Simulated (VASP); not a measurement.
# CaHBr in VASP: notebook

The runs below take CaHBr through single point, with HSE06, PBE0.

Everything below comes from runs of VASP 6.6.1. Logs are shortened: lines on timing, memory, paths and dates and some standing lists are left out, and cuts for length are marked.

## (1) The cell of the first run

The cell holds a slab with vacuum, 6 atoms: a = 3.730 Å, b = 3.730 Å, c = 33.700 Å, α = 90.00°, β = 90.00°, γ = 90.00°.

## (2) Single point, HSE06

The input, POSCAR:

```
CaHBr
1.0
    3.7301671325      0.0000000000      0.0000000000
    0.0000000000      3.7301671325      0.0000000000
    0.0000000000      0.0000000000     33.7000000000
Br Ca H
2 2 2
Direct
    0.0000000000      0.5000000000      0.4221900662
    0.5000000000      0.0000000000      0.5778099338
    0.5000000000      0.0000000000      0.4620996269
    0.0000000000      0.5000000000      0.5379003731
    0.5000000000      0.5000000000      0.5000000000
    0.0000000000      0.0000000000      0.5000000000
```

The input, INCAR.step1:

```
SYSTEM = CaHBr
  PREC = Accurate
  ENCUT = 520
  EDIFF = 1E-5
  ISMEAR = 0
  SIGMA = 0.01
  LREAL = .FALSE.
  LASPH = .TRUE.
  NELM = 60
  ALGO = Normal
  ISIF = 2
  LWAVE = .TRUE.
  LDIPOL = .TRUE.
  IDIPOL = 3
  DIPOL = 0.5 0.5 0.500
  GGA = PE
  NBANDS = 27
  LUSENCCL = .FALSE.
```

The input, INCAR.step2:

```
SYSTEM = CaHBr
  PREC = Accurate
  ENCUT = 520
  EDIFF = 1E-7
  ISMEAR = 0
  SIGMA = 0.01
  LREAL = .FALSE.
  LASPH = .TRUE.
  NELM = 60
  ALGO = Normal
  ISIF = 2
  LWAVE = .FALSE.
  LCHARG = .TRUE.
  LDIPOL = .TRUE.
  IDIPOL = 3
  DIPOL = 0.5 0.5 0.500
  GGA = PE
  LHFCALC = .TRUE.
  HFSCREEN = 0.2079
  PRECFOCK = Fast
  LELF = .TRUE.
  LVHAR = .TRUE.
  LVACPOTAV = .TRUE.
  ISTART = 1
  NBANDS = 27
  LUSENCCL = .FALSE.
```

The input, KPOINTS:

```
regular mesh
0
G
  4 4 1
  0 0 0
```

Potentials or basis: VASP PAW PBE potentials, release 64 (Br, Ca_sv, H).

On the command line:

```sh
cat potpaw_PBE.64/Br/POTCAR potpaw_PBE.64/Ca_sv/POTCAR potpaw_PBE.64/H/POTCAR > POTCAR
cp INCAR.step1 INCAR
mpirun -np 1 vasp_std > vasp.out
cp INCAR.step2 INCAR
mpirun -np 1 vasp_std > vasp.out
```

OUTCAR:

```text
SYSTEM = CaHBr
   PREC = Accurate
   ENCUT = 520
   EDIFF = 1E-7
   ISMEAR = 0
   LREAL = .FALSE.
   LASPH = .TRUE.
   NELM = 60
   ISIF = 2
   GGA = PE
   LHFCALC = .TRUE.
   HFSCREEN = 0.2079
   PRECFOCK = Fast
   ISTART = 1

 ion  position               nearest neighbor table
   1  0.000  0.500  0.422-   3 2.96   3 2.96   3 2.96   3 2.96
   2  0.500  0.000  0.578-   4 2.96   4 2.96   4 2.96   4 2.96
   3  0.500  0.000  0.462-   1 2.96   1 2.96   1 2.96   1 2.96
   4  0.000  0.500  0.538-   2 2.96   2 2.96   2 2.96   2 2.96
   5  0.500  0.500  0.500-
   6  0.000  0.000  0.500-

  LATTYP: Found a simple tetragonal cell.
 ALAT       =     3.7301671325
 C/A-ratio  =     9.0344477346

  Lattice vectors:

 A1 = (   3.7301671325,   0.0000000000,   0.0000000000)
 A2 = (   0.0000000000,   3.7301671325,   0.0000000000)
 A3 = (   0.0000000000,   0.0000000000,  33.7000000000)

Analysis of symmetry for initial positions (statically):
=====================================================================
 Subroutine PRICEL returns:
 Original cell was already a primitive cell.

 Routine SETGRP: Setting up the symmetry group for a
 simple tetragonal supercell.

 Subroutine GETGRP returns: Found 16 space group operations
 (whereof  8 operations were pure point group operations)
 out of a pool of 16 trial point group operations.

The static configuration has the point symmetry D_2d.
 The point group associated with its full space group is D_4h.

Analysis of symmetry for dynamics (positions and initial velocities):
=====================================================================
 Subroutine PRICEL returns:
 Original cell was already a primitive cell.

 Routine SETGRP: Setting up the symmetry group for a
 simple tetragonal supercell.

 Subroutine GETGRP returns: Found 16 space group operations
 (whereof  8 operations were pure point group operations)
 out of a pool of 16 trial point group operations.

The dynamic configuration has the point symmetry D_2d.
 The point group associated with its full space group is D_4h.

 Subroutine INISYM returns: Found 16 space group operations
 (whereof  8 operations are pure point group operations),
 and found     1 'primitive' translations

----------------------------------------------------------------------------------------

                                     Primitive cell

  volume of cell :     468.9067

  direct lattice vectors                    reciprocal lattice vectors
     3.730167133  0.000000000  0.000000000     0.268084503  0.000000000  0.000000000
     0.000000000  3.730167133  0.000000000     0.000000000  0.268084503  0.000000000
     0.000000000  0.000000000 33.700000000     0.000000000  0.000000000  0.029673591

  length of vectors
     3.730167133  3.730167133 33.700000000     0.268084503  0.268084503  0.029673591

  position of ions in fractional coordinates (direct lattice)
     0.000000000  0.500000000  0.422190066
     0.500000000  0.000000000  0.577809934
     0.500000000  0.000000000  0.462099627
     0.000000000  0.500000000  0.537900373
     0.500000000  0.500000000  0.500000000
     0.000000000  0.000000000  0.500000000

  ion indices of the primitive-cell ions
   primitive index   ion index
                 1           1
                 2           2
                 3           3
                 4           4
                 5           5
                 6           6

----------------------------------------------------------------------------------------

 KPOINTS: regular mesh

Automatic generation of k-mesh.
 Grid dimensions read from file:
 generate k-points for:    4    4    1

 Generating k-lattice:

  Cartesian coordinates                     Fractional coordinates (reciprocal lattice)
     0.067021126  0.000000000  0.000000000     0.250000000  0.000000000  0.000000000
     0.000000000  0.067021126  0.000000000     0.000000000  0.250000000  0.000000000
     0.000000000  0.000000000  0.029673591     0.000000000  0.000000000  1.000000000

  Length of vectors
     0.067021126  0.067021126  0.029673591

  Shift w.r.t. Gamma in fractional coordinates (k-lattice)
     0.000000000  0.000000000  0.000000000

 Subroutine IBZKPT returns following result:
 ===========================================

 Found      6 irreducible k-points:

 Following reciprocal coordinates:
            Coordinates               Weight
  0.000000  0.000000  0.000000      1.000000
  0.250000  0.000000  0.000000      4.000000
  0.500000  0.000000  0.000000      2.000000
  0.250000  0.250000  0.000000      4.000000
  0.500000  0.250000  0.000000      4.000000
  0.500000  0.500000  0.000000      1.000000
   k-points           NKPTS =      6   k-points in BZ     NKDIM =     16   number of bands    NBANDS=     27
   number of dos      NEDOS =    301   number of ions     NIONS =      6
   total plane-waves  NPLWV = 197568
   dimension x,y,z NGX =    28 NGY =   28 NGZ =  252
   dimension x,y,z NGXF=    56 NGYF=   56 NGZF=  504
   ions per type =               2   2   2
   NGX,Y,Z   is equivalent  to a cutoff of  12.48, 12.48, 12.43 a.u.
   NGXF,Y,Z  is equivalent  to a cutoff of  24.96, 24.96, 24.86 a.u.
 SYSTEM =  CaHBr
   PREC   = accura    normal or accurate (medium, high low for compatibility)
   ISTART =      1    job   : 0-new  1-cont  2-samecut
   ICHARG =      0    charge: 1-file 2-atom 10-const
   ISPIN  =      1    spin polarized calculation?
   LNONCOLLINEAR =      F non collinear calculations
   LSORBIT =      F    spin-orbit coupling
   LASPH  =      T    aspherical Exc in radial PAW
   ENCUT  =  520.0 eV  38.22 Ry    6.18 a.u.   6.94  6.94 62.66*2*pi/ulx,y,z
   NELM   =     60;   NELMIN=  2; NELMDL=  0     # of ELM steps
   EDIFF  = 0.1E-06   stopping-criterion for ELM
   LREAL  =      F    real-space projection
   EDIFFG = 0.1E-05   stopping-criterion for IOM
   NSW    =      0    number of steps for IOM
   IBRION =     -1    ionic relax: 0-MD 1-quasi-New 2-CG
   NFREE  =      0    steps in history (QN), initial steepest desc. (CG)
   ISIF   =      2    stress and relaxation
   ISYM   =      3    0-nonsym 1-usesym 2-fastsym
   POTIM  = 0.5000    time-step for ionic-motion
   TEBEG  =    0.0;   TEEND  =   0.0 temperature during run
   PSTRESS=    0.0 pullay stress
   NELECT =      36.0000    total number of electrons
   NUPDOWN=      -1.0000    fix difference up-down
   EMIN   =  10.00;   EMAX   =-10.00  energy-range for DOS
   EFERMI =   0.00;   METHOD = LEGACY
   ISMEAR =     0;   SIGMA  =   0.01  broadening in eV -4-tet -1-fermi 0-gaus
   EFERMI_NEDOS =   21; number of points for ismear=-14 and -15
   IALGO  =     38    algorithm
   IMIX   =      1    mixing-type and parameters
     AMIX     =   0.40;   BMIX     =  1.00
     AMIX_MAG =   1.60;   BMIX_MAG =  1.00
  volume/ion in A,a.u.               =      78.15       527.39
  Fermi-wavevector in a.u.,A,eV,Ry     =   0.695793  1.314858  6.586963  0.484128
  Thomas-Fermi vector in A             =   1.778664
   LORBIT       =      0    0 simple, 1 ext, 2 COOP (PROOUT), +10 PAW based schemes
   GGA     = PE    functional components
   LHFCALC =     T    Hartree Fock is set to
   PRECFOCK=fast      Normal, Fast or Accurate (Low or Medium for compatibility)
   ENCUT4O =  -1.0   cutoff for four orbital integrals eV
   NKREDX  =     1    reduce k-point grid by
   NKREDY  =     1    reduce k-point grid by
   NKREDZ  =     1    reduce k-point grid by
   AEXX    =    0.2500 exact exchange contribution
   HFSCREEN=    0.2079 screening length (either q_TF or 0.3 A-1)
   HFSCREENC=   0.2079 screening length for correlation (either q_TF or 0.3 A-1)
   ENCUTFOCK=  -1.0 apply spherical cutoff to Coloumb kernel
   IVDW    =     0    specifies the selected vdW correction
   LEPSILON=     F    determine dielectric tensor
   LRPA    =     F    only Hartree local field effects (RPA)
 non-spin polarized calculation
 Gauss-broadening in eV      SIGMA  =   0.01
  energy-cutoff  :      520.00
  volume of cell :      468.91
 maximum number of plane-waves:     12674
 NGX is ok and might be reduce to    28
  NGX = 16; NGY = 16; NGZ =144

 dipolmoment           0.000000      0.000000      0.000000 electrons x Angstroem

 number of electron      35.9999982 magnetization

 dipolmoment           0.000000      0.000000     -0.000000 electrons x Angstroem

 Free energy of the ion-electron system (eV)
  ---------------------------------------------------
  ext. energy  EPLUGINS =         0.00000000
  ---------------------------------------------------
  free energy    TOTEN  =       -24.63659089 eV

  energy without entropy =      -24.63659089  energy(sigma->0) =      -24.63659089

 E-fermi :  -5.5013     XC(G=0):  -2.0527

 val. band max:       -5.6167984436   @ k =   0.0000   0.0000   0.0000
 cond. band min:      -0.1630059931   @ k =   0.0000   0.0000   0.0000
 fundamental gap:      5.4537924505
 Fermi energy:        -5.5013096417

 k-point     1 :       0.0000    0.0000    0.0000
  band No.  band energies     occupation
      1     -47.0761      2.00000
      2     -47.0502      2.00000
      3     -26.7767      2.00000
      4     -26.6175      2.00000
      5     -26.5890      2.00000
      6     -26.5890      2.00000
[... 19 lines left out ...]
     26       1.9979      0.00000
     27       2.1062      0.00000

 k-point     2 :       0.2500    0.0000    0.0000
  band No.  band energies     occupation
      1     -47.0667      2.00000
      2     -47.0484      2.00000
      3     -26.7530      2.00000
      4     -26.7209      2.00000
      5     -26.6279      2.00000
      6     -26.5826      2.00000
[... 19 lines left out ...]
     26       2.5432      0.00000
     27       2.5855      0.00000

 k-point     3 :       0.5000    0.0000    0.0000
  band No.  band energies     occupation
      1     -47.0519      2.00000
      2     -47.0519      2.00000
      3     -26.8042      2.00000
      4     -26.8042      2.00000
      5     -26.6177      2.00000
      6     -26.6177      2.00000
[... 19 lines left out ...]
     26       3.1756      0.00000
     27       3.4501      0.00000

 k-point     4 :       0.2500    0.2500    0.0000
  band No.  band energies     occupation
      1     -47.0586      2.00000
      2     -47.0455      2.00000
      3     -26.7389      2.00000
      4     -26.6863      2.00000
      5     -26.6815      2.00000
      6     -26.6367      2.00000
[... 19 lines left out ...]
     26       3.0068      0.00000
     27       3.3604      0.00000

 k-point     5 :       0.5000    0.2500    0.0000
  band No.  band energies     occupation
      1     -47.0465      2.00000
      2     -47.0465      2.00000
      3     -26.7738      2.00000
      4     -26.7738      2.00000
      5     -26.6315      2.00000
      6     -26.6315      2.00000
[... 19 lines left out ...]
     26       3.6698      0.00000
     27       3.8132      0.00000

 k-point     6 :       0.5000    0.5000    0.0000
  band No.  band energies     occupation
      1     -47.0412      2.00000
      2     -47.0412      2.00000
      3     -26.7725      2.00000
      4     -26.7725      2.00000
      5     -26.6464      2.00000
      6     -26.6464      2.00000
[... 19 lines left out ...]
     26       4.0868      0.00000
     27       4.0876      0.00000

------------------------ aborting loop because EDIFF is reached ----------------------------------------

  FORCE on cell =-STRESS in cart. coord.  units (eV):
  Direction    XX          YY          ZZ          XY          YZ          ZX
  --------------------------------------------------------------------------------------
  -------------------------------------------------------------------------------------
  Total        2.5541685      2.5541685      1.3971939      0.0000000      0.0000000      0.0000000
  in kB        8.7271743      8.7271743      4.7739821      0.0000000      0.0000000      0.0000000
  external PRESSURE =       7.4094436 kB  Pullay stress =       0.0000000 kB

 VOLUME and BASIS-vectors are now :
 -----------------------------------------------------------------------------
  energy-cutoff  :      520.00
  volume of cell :      468.91
      direct lattice vectors                 reciprocal lattice vectors
     3.730167133  0.000000000  0.000000000     0.268084503  0.000000000  0.000000000
     0.000000000  3.730167133  0.000000000     0.000000000  0.268084503  0.000000000
     0.000000000  0.000000000 33.700000000     0.000000000  0.000000000  0.029673591

 POSITION                                       TOTAL-FORCE (eV/Angst)
 -----------------------------------------------------------------------------------
      0.00000      1.86508     14.22781        -0.000000      0.000000     -0.245713
      1.86508      0.00000     19.47219        -0.000000      0.000000      0.245713
      1.86508      0.00000     15.57276        -0.000000      0.000000     -0.061836
      0.00000      1.86508     18.12724         0.000000      0.000000      0.061836
      1.86508      1.86508     16.85000         0.000000     -0.000000     -0.000000
      0.00000      0.00000     16.85000        -0.000000      0.000000     -0.000000
 -----------------------------------------------------------------------------------
    total drift:                               -0.000000     -0.000000     -0.000001

  FREE ENERGIE OF THE ION-ELECTRON SYSTEM (eV)
  ---------------------------------------------------
  free  energy   TOTEN  =       -24.6365908866 eV

  energy  without entropy=      -24.6365908866  energy(sigma->0) =      -24.63659089

 vacuum level on the upper side and lower side of the slab         1.893         1.893
```

Wall time 2.6 min (1 × NVIDIA H100 80GB with 1 thread of AMD EPYC 7R13 (Zen 3), shared host); peak memory 1.4 GiB.

Results:

```
Free energy            : -24.6366 eV
Largest force          : 0.246 eV/Å
Band gap on the k mesh : 5.45 eV
```

Forces on the atoms (eV/Å):
```
Br   0.000  0.000 -0.246
Br   0.000  0.000  0.246
Ca   0.000  0.000 -0.062
Ca   0.000  0.000  0.062
H    0.000  0.000  0.000
H    0.000  0.000  0.000
```

Caveat: the k points lie up to 0.42 Å⁻¹ apart; the PAW data sets were made with another functional, which shifts forces and pressure a little.

(Part 1 of 2 ends here.)
